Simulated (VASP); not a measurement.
# W (Tungsten): pressure against volume, fitted and tested on a withheld row

System: W (Tungsten), 1 W in the cell, space group Im-3m. From the study “W (Tungsten) under strain”.

Method: LDA; plane waves and PAW (W) (VASP 6.6.1). Settings shared by all rows: PAW datasets (W), PAW release LDA 64, 17×17×17 k-mesh, ENCUT 400 eV, ISMEAR -1, SIGMA 0.05 eV. Spin-orbit coupling is left out, and with elements this heavy it would split and shift bands near the Fermi level.

Each row is one run; the cell is scaled evenly and the fractional positions agree within 0.0002.

The table, with one value held back:

```tsv
volume (Å³/atom)	pressure (GPa)
14.58	18.43
15.214	?
15.848	-11.05
16.482	-21.65
17.115	-30.20
```

Q: What pressure should the row at volume = 15.214 Å³/atom hold? Fit a suitable law to the other rows.

**Law.** The bulk modulus is B = −dP/d ln V, and it changes with volume, so the pressure is fitted as a parabola in u = ln(V/15.848). In symbols, P = c0 + c1 u + c2 u², with pressure in GPa.

**Fit.** Least squares on 4 rows gives c0 = -10.9942, c1 = -298.937 and c2 = 645.13.

```tsv
volume (Å³/atom)	u	computed	fit	computed − fit
14.58	-0.083393	18.43	18.421	0.009
15.848	0	-11.05	-10.994	-0.056
16.482	0.039226	-21.65	-21.728	0.078
17.115	0.076912	-30.20	-30.170	-0.030
```

At V = 15.848, where u = 0, the slope gives B = −dP/d ln V = 299 GPa. The fit crosses zero pressure at u = -0.0342, V = 15.31 Å³/atom.

**Prediction.** At volume = 15.214 Å³/atom, u = -0.040827, so the law predicts 2.286 GPa. The computed value is 2.08 GPa, 0.206 below the prediction. The row lies between fitted rows, so this is an interpolation.

Measured cost of this study's runs, whether or not they are used above (VASP, SCF and bands, LDA, W, 1 atom, k-mesh 17×17×17, cutoff 400 eV): 5 runs, 5.8 to 6 s each, on 2 MPI ranks of Intel Xeon 6975P-C (Granite Rapids), shared host.

[Lines on the potential files, build, host, timing and source positions are cut from VASP's logs without a mark.]

[Logs are printed without paths, hosts, clocks, repeated set-up lines and the standing remarks that a program may print on its own settings, such as how far it seeks lower states.]

[Hosts, paths, dates, database ids (printed as entryN), source tags and the programs' standing remarks are cut or masked in the printed files.]

[A measured line is paired with the nearest computed mode of its activity, which favours agreement.]

[In band tables of VASP the shares of atoms and orbitals are scaled to a sum of 1 inside the atoms' spheres.]
